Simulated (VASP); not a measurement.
# HgTe: relaxation of the cell

HgTe, F-43m (no. 216), 2 atoms in the cell. PBE; PAW potentials Hg, Te (PBE set).

## Input

INCAR.step1:
```
SYSTEM = HgTe
  ALGO = Normal
  EDIFF = 1E-8
  EDIFFG = -0.005
  ENCUT = 420
  GGA = PE
  IBRION = 2
  ISIF = 3
  ISMEAR = 0
  KPAR = 2
  LASPH = .True.
  LCHARG = .False.
  LREAL = .False.
  LWAVE = .False.
  NELM = 120
  NSW = 60
  PREC = Accurate
  SIGMA = 0.02
```

INCAR.step2, as INCAR.step1 but for:
```
- EDIFFG = -0.005
- IBRION = 2
+ EDIFFG = -0.001
+ IBRION = 1
```

KPOINTS:
```
k-points
0
Gamma
  8 8 8
```

POSCAR.step1:
```
HgTe
1.0
    0.0000000000      3.2145000000      3.2145000000
    3.2145000000      0.0000000000      3.2145000000
    3.2145000000      3.2145000000      0.0000000000
Hg Te
1 1
Direct
    0.0000000000      0.0000000000      0.0000000000
    0.7500000000      0.7500000000      0.7500000000
```

Commands (each step's output is kept before the next begins):
```
cat potpaw_PBE.64/Hg/POTCAR potpaw_PBE.64/Te/POTCAR > POTCAR
cp INCAR.step1 INCAR
cp POSCAR.step1 POSCAR
mpirun -np 2 vasp_std > vasp.out
cp CONTCAR POSCAR
cp INCAR.step2 INCAR
mpirun -np 2 vasp_std > vasp.out
```

## Result

- Volume (A^3): 73.712
- Pressure left (GPa): 0.00
- Ionic steps: 6
- SCF steps in all: 76

Ionic steps:

| Step | Energy (eV) | Volume (A^3/atom) | Pressure (GPa) | SCF steps |
|---|---|---|---|---|
| 1 | -3.55457 | 33.2155 | 4.65 | 18 |
| 2 | -3.63929 | 38.0731 | -1.10 | 14 |
| 3 | -3.64841 | 36.7744 | 0.02 | 11 |
| 4 | -3.65004 | 36.7744 | 0.08 | 17 |
| 5 | -3.65007 | 36.8687 | -0.01 | 9 |
| 6 | -3.65007 | 36.8561 | -0.00 | 7 |

The volume after each pass is 36.7744, 36.8561 A^3/atom.

VASP 6.6.1 took 55 s on 2 cores (Intel Xeon Platinum 8259CL @ 2.50GHz (Skylake/Cascade Lake)), a shared host.
